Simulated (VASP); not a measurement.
# SnSO4 (Pnma) in VASP: further runs, part 2 of 2

VASP 6.6.1.

### Step 3. Electric field gradients, PBE

File INCAR:

```
PREC     = Accurate       # precision mode
ENCUT    = 520            # plane-wave cutoff, eV
EDIFF    = 1E-8           # SCF threshold, eV
ISMEAR   = -1             # smearing method
SIGMA    = 0.02           # smearing width, eV
LREAL    = Auto         
LASPH    = T              # aspherical terms in the spheres
NELM     = 100            # most SCF steps
ALGO     = Fast           # electronic algorithm
ISIF     = 2              # what is computed and relaxed
LWAVE    = F              # write WAVECAR
LCHARG   = F              # write CHGCAR
GGA      = PE             # functional
LEFG     = T            
NBANDS   = 106            # bands
```

File KPOINTS:

```
regular mesh
0
Gamma
  3 4 3
```

File POSCAR:

```
SnSO4
1.0
    8.8757098100      0.0000000000      0.0000000000
    0.0000000000      5.3578856700      0.0000000000
    0.0000000000      0.0000000000      7.1781826600
Sn S O
4 4 16
Direct
    0.2859142200      0.7500000000      0.7201744300
    0.7140857800      0.2500000000      0.2798255700
    0.2140857800      0.2500000000      0.2201744300
    0.7859142200      0.7500000000      0.7798255700
    0.9196918500      0.7500000000      0.3241543100
    0.0803081500      0.2500000000      0.6758456900
    0.5803081500      0.2500000000      0.8241543100
    0.4196918500      0.7500000000      0.1758456900
    0.0708701500      0.7500000000      0.4003682000
    0.9291298500      0.2500000000      0.5996318000
    0.4291298500      0.2500000000      0.9003682000
    0.5708701500      0.7500000000      0.0996318000
    0.7997387900      0.7500000000      0.4696349900
    0.2002612100      0.2500000000      0.5303650100
    0.7002612100      0.2500000000      0.9696349900
    0.2997387900      0.7500000000      0.0303650100
    0.8956652200      0.9755709500      0.2065416800
    0.1043347800      0.4755709500      0.7934583200
    0.6043347800      0.0244290500      0.7065416800
    0.3956652200      0.5244290500      0.2934583200
    0.1043347800      0.0244290500      0.7934583200
    0.8956652200      0.5244290500      0.2065416800
    0.3956652200      0.9755709500      0.2934583200
    0.6043347800      0.4755709500      0.7065416800
```

Potentials or basis: VASP PAW PBE potentials, release 64 (Sn_d, S, O).

Run with:

```bash
> cat potpaw_PBE.64/Sn_d/POTCAR potpaw_PBE.64/S/POTCAR potpaw_PBE.64/O/POTCAR > POTCAR
> mpirun -np 1 vasp_std > vasp.out
```

OUTCAR:

```text
PREC = Accurate
   ENCUT = 520
   EDIFF = 1E-8
   ISMEAR = -1
   LREAL = Auto
   LASPH = T
   NELM = 100
   ISIF = 2
   GGA = PE

 ion  position               nearest neighbor table
   1  0.286  0.750  0.720-  16 2.23  18 2.24  21 2.24   6 3.26   6 3.26
   2  0.714  0.250  0.280-  15 2.23  17 2.24  22 2.24   5 3.26   5 3.26
   3  0.214  0.250  0.220-  14 2.23  20 2.24  23 2.24   8 3.26   8 3.26
   4  0.786  0.750  0.780-  13 2.23  19 2.24  24 2.24   7 3.26   7 3.26
   5  0.920  0.750  0.324-   9 1.45  17 1.49  22 1.49  13 1.49   2 3.26   2 3.26
   6  0.080  0.250  0.676-  10 1.45  18 1.49  21 1.49  14 1.49   1 3.26   1 3.26
   7  0.580  0.250  0.824-  11 1.45  19 1.49  24 1.49  15 1.49   4 3.26   4 3.26
   8  0.420  0.750  0.176-  12 1.45  20 1.49  23 1.49  16 1.49   3 3.26   3 3.26
   9  0.071  0.750  0.400-   5 1.45
  10  0.929  0.250  0.600-   6 1.45
  11  0.429  0.250  0.900-   7 1.45
  12  0.571  0.750  0.100-   8 1.45
  13  0.800  0.750  0.470-   5 1.49   4 2.23
  14  0.200  0.250  0.530-   6 1.49   3 2.23
  15  0.700  0.250  0.970-   7 1.49   2 2.23
  16  0.300  0.750  0.030-   8 1.49   1 2.23
  17  0.896  0.976  0.207-   5 1.49   2 2.24
  18  0.104  0.476  0.793-   6 1.49   1 2.24
  19  0.604  0.024  0.707-   7 1.49   4 2.24
  20  0.396  0.524  0.293-   8 1.49   3 2.24
  21  0.104  0.024  0.793-   6 1.49   1 2.24
  22  0.896  0.524  0.207-   5 1.49   2 2.24
  23  0.396  0.976  0.293-   8 1.49   3 2.24
  24  0.604  0.476  0.707-   7 1.49   4 2.24

  LATTYP: Found a simple orthorhombic cell.
 ALAT       =     5.3578856700
 B/A-ratio  =     1.3397416634
 C/A-ratio  =     1.6565694673

  Lattice vectors:

 A1 = (   0.0000000000,   5.3578856700,   0.0000000000)
 A2 = (   0.0000000000,   0.0000000000,   7.1781826600)
 A3 = (   8.8757098100,   0.0000000000,   0.0000000000)

Analysis of symmetry for initial positions (statically):
[... 1466 lines left out ...]
      direct lattice vectors                 reciprocal lattice vectors
     8.875709810  0.000000000  0.000000000     0.112667045  0.000000000  0.000000000
     0.000000000  5.357885670  0.000000000     0.000000000  0.186640787  0.000000000
     0.000000000  0.000000000  7.178182660     0.000000000  0.000000000  0.139311027

 POSITION                                       TOTAL-FORCE (eV/Angst)
 -----------------------------------------------------------------------------------
      2.53769      4.01841      5.16954         0.290476      0.000000     -0.282266
      6.33802      1.33947      2.00864        -0.290476      0.000000      0.282266
      1.90016      1.33947      1.58045        -0.290476      0.000000     -0.282266
      6.97555      4.01841      5.59773         0.290476      0.000000      0.282266
      8.16292      4.01841      2.32684         0.041007      0.000000      0.096587
      0.71279      1.33947      4.85134        -0.041007      0.000000     -0.096587
[... 16 lines left out ...]
      3.51181      5.22700      2.10650         0.058567      0.431892      0.480680
      5.36390      2.54805      5.07169        -0.058567      0.431892     -0.480680
 -----------------------------------------------------------------------------------
    total drift:                               -0.000000     -0.000000      0.000000

  FREE ENERGIE OF THE ION-ELECTRON SYSTEM (eV)
  ---------------------------------------------------
  free  energy   TOTEN  =      -143.8642006795 eV

  energy  without entropy=     -143.8642006795  energy(sigma->0) =     -143.86420068

 Electric field gradients (V/A^2)
---------------------------------------------------------------------
 ion       V_xx      V_yy      V_zz      V_xy      V_xz      V_yz
---------------------------------------------------------------------
   1     -36.774    64.748   -27.974     0.000   109.432     0.000
   2     -36.774    64.748   -27.974     0.000   109.432     0.000
   3     -36.774    64.748   -27.974     0.000  -109.432     0.000
   4     -36.774    64.748   -27.974    -0.000  -109.432     0.000
   5     -16.993     5.879    11.114    -0.000   -17.530     0.000
   6     -16.993     5.879    11.114    -0.000   -17.530    -0.000
[... 16 lines left out ...]
  23     -53.785    72.880   -19.095   -47.351    -5.031    80.920
  24     -53.785    72.880   -19.095    47.351    -5.031   -80.920
---------------------------------------------------------------------

 Electric field gradients after diagonalization (V/A^2)
 (convention: |V_zz| > |V_xx| > |V_yy|)
----------------------------------------------------------------------
 ion       V_xx      V_yy      V_zz     asymmetry (V_yy - V_xx)/ V_zz
----------------------------------------------------------------------
   1      77.147    64.748  -141.895       0.087
   2      77.147    64.748  -141.895       0.087
   3      77.147    64.748  -141.895       0.087
   4      77.147    64.748  -141.895       0.087
   5      19.528     5.879   -25.407       0.537
   6      19.528     5.879   -25.407       0.537
[... 16 lines left out ...]
  23     -84.139   -46.193   130.333       0.291
  24     -84.139   -46.193   130.333       0.291
----------------------------------------------------------------------

           NMR quadrupolar parameters

 Cq : quadrupolar parameter    Cq=e*Q*V_zz/h
 eta: asymmetry parameters     (V_yy - V_xx)/ V_zz
 Q  : nuclear electric quadrupole moment in mb (millibarn)
----------------------------------------------------------------------
 ion       Cq(MHz)       eta       Q (mb)
----------------------------------------------------------------------
   1      -0.343       0.087       1.000
   2      -0.343       0.087       1.000
   3      -0.343       0.087       1.000
   4      -0.343       0.087       1.000
   5      -0.061       0.537       1.000
   6      -0.061       0.537       1.000
[... 16 lines left out ...]
  23       0.315       0.291       1.000
  24       0.315       0.291       1.000
----------------------------------------------------------------------
```

OSZICAR:

```text
N       E                     dE             d eps       ncg     rms          rms(c)
DAV:   1     0.292958468929E+04    0.29296E+04   -0.77416E+04  2794   0.211E+03
[... 19 lines left out ...]
RMM:  21    -0.143864200859E+03    0.95592E-07   -0.21274E-06  3182   0.437E-03    0.212E-03
RMM:  22    -0.143864200607E+03    0.25182E-06   -0.31109E-07  3557   0.209E-03    0.108E-03
RMM:  23    -0.143864200576E+03    0.31549E-07   -0.23520E-07  3783   0.115E-03    0.254E-03
RMM:  24    -0.143864200597E+03   -0.20795E-07   -0.28827E-08  2568   0.629E-04    0.165E-03
RMM:  25    -0.143864200668E+03   -0.70928E-07   -0.70567E-08  2752   0.660E-04    0.219E-04
RMM:  26    -0.143864200680E+03   -0.12882E-07   -0.13151E-08  1919   0.391E-04    0.307E-04
RMM:  27    -0.143864200680E+03    0.90949E-09   -0.57131E-09  1909   0.336E-04
   1 F= -.14386420E+03 E0= -.14386420E+03  d E =-.339852E-12
```

stdout:

```text
POSCAR found type information on POSCAR SnS O
 POSCAR found :  3 types and      24 ions
 scaLAPACK will be used
 LDA part: xc-table for (Slater+PW92), standard interpolation
 POSCAR, INCAR and KPOINTS ok, starting setup
 FFT: planning ... GRIDC
 FFT: planning ... GRID_SOFT
 FFT: planning ... GRID
 WAVECAR not read
 entering main loop
 num prob  num prob RMM:  26    -0.143864200680E+03   -0.12882E-07   -0.13151E-08  1919   0.391E-04    0.307E-04
 num prob  num prob  num prob  num prob  num prob  num prob RMM:  27    -0.143864200680E+03    0.90949E-09   -0.57131E-09  1909   0.336E-04
ion   1

ion   2

ion   3

ion   4

ion   5

ion   6

ion   7

ion   8

ion   9

ion  10
[... 85 lines left out ...]
     0.0000293    41.0259521   -66.7830890    14.8681510     3.7108801    53.0955082
     0.0000403    41.0259449   -66.7830770    14.8681484     3.7108794    53.0954988
     0.0000555    41.0259327   -66.7830566    14.8681441     3.7108781    53.0954826
     0.0000765    41.0259122   -66.7830222    14.8681368     3.7108760    53.0954555

ion  24
     0.0000293   -12.8218521    19.5536425     4.7987750     0.7987749    15.8006821
     0.0000403   -12.8218520    19.5536424     4.7987750     0.7987749    15.8006820
     0.0000555   -12.8218519    19.5536421     4.7987749     0.7987748    15.8006818
     0.0000765   -12.8218515    19.5536415     4.7987748     0.7987748    15.8006813

     0.0000293   -41.0259521    66.7830890    14.8681510     3.7108801    53.0955082
     0.0000403   -41.0259449    66.7830770    14.8681484     3.7108794    53.0954988
     0.0000555   -41.0259327    66.7830566    14.8681441     3.7108781    53.0954826
     0.0000765   -41.0259122    66.7830222    14.8681368     3.7108760    53.0954555
```

Run time: 11 min. Hardware: 1 thread of Intel Xeon 6975P-C (Granite Rapids), shared host; peak memory 0.53 GiB.

Results:

```
Free energy            : -143.8642 eV
Pressure               : 5.2 GPa
Largest force          : 0.715 eV/Å
Band gap on the k mesh : 4.24 eV, indirect (least direct gap 4.30 eV)
```

Forces on the atoms (eV/Å):
```
Sn   0.290  0.000 -0.282
Sn  -0.290  0.000  0.282
Sn  -0.290  0.000 -0.282
Sn   0.290  0.000  0.282
S    0.041  0.000  0.097
S   -0.041  0.000 -0.097
S   -0.041  0.000  0.097
S    0.041  0.000 -0.097
O    0.680  0.000  0.220
O   -0.680  0.000 -0.220
O   -0.680  0.000  0.220
O    0.680  0.000 -0.220
O   -0.479  0.000  0.272
O    0.479  0.000 -0.272
O    0.479  0.000  0.272
O   -0.479  0.000 -0.272
O    0.059  0.432 -0.481
O   -0.059  0.432  0.481
O   -0.059 -0.432 -0.481
O    0.059 -0.432  0.481
O   -0.059 -0.432  0.481
O    0.059 -0.432 -0.481
O    0.059  0.432  0.481
O   -0.059  0.432 -0.481
```

Levels at points of the mesh, in eV from the valence-band top:
```tsv
k point	band 84	band 85	band 86	band 87	band 88	band 89	band 90	band 91	band 92	band 93
(0.00, 0.00, 0.00)	-0.77	-0.74	-0.70	-0.66	-0.03	4.26	4.96	5.13	5.15	5.15
(0.00, 0.50, 0.00)	-1.00	-0.52	-0.52	-0.07	-0.07	4.50	4.50	5.27	5.27	5.46
```

Electric field gradients, principal values (V/Å²):
| atom | Vxx | Vyy | Vzz |
| --- | --- | --- | --- |
| 1 Sn | 64.748 | 77.147 | -141.895 |
| 2 Sn | 64.748 | 77.147 | -141.895 |
| 3 Sn | 64.748 | 77.147 | -141.895 |
| 4 Sn | 64.748 | 77.147 | -141.895 |
| 5 S | 5.879 | 19.528 | -25.407 |
| 6 S | 5.879 | 19.528 | -25.407 |
| 7 S | 5.879 | 19.528 | -25.407 |
| 8 S | 5.879 | 19.528 | -25.407 |
| 9 O | -56.308 | -67.369 | 123.677 |
| 10 O | -56.308 | -67.369 | 123.677 |
| 11 O | -56.308 | -67.369 | 123.677 |
| 12 O | -56.308 | -67.369 | 123.677 |
| 13 O | -55.520 | -81.012 | 136.532 |
| 14 O | -55.520 | -81.012 | 136.532 |
| 15 O | -55.520 | -81.012 | 136.532 |
| 16 O | -55.520 | -81.012 | 136.532 |
| 17 O | -46.193 | -84.139 | 130.333 |
| 18 O | -46.193 | -84.139 | 130.333 |
| 19 O | -46.193 | -84.139 | 130.333 |
| 20 O | -46.193 | -84.139 | 130.333 |
| 21 O | -46.193 | -84.139 | 130.333 |
| 22 O | -46.193 | -84.139 | 130.333 |
| 23 O | -46.193 | -84.139 | 130.333 |
| 24 O | -46.193 | -84.139 | 130.333 |

Caveat: spin-orbit coupling is left out, which moves the levels of the heavy elements; an odd mesh through Γ misses points on the zone boundary, where band edges often lie.
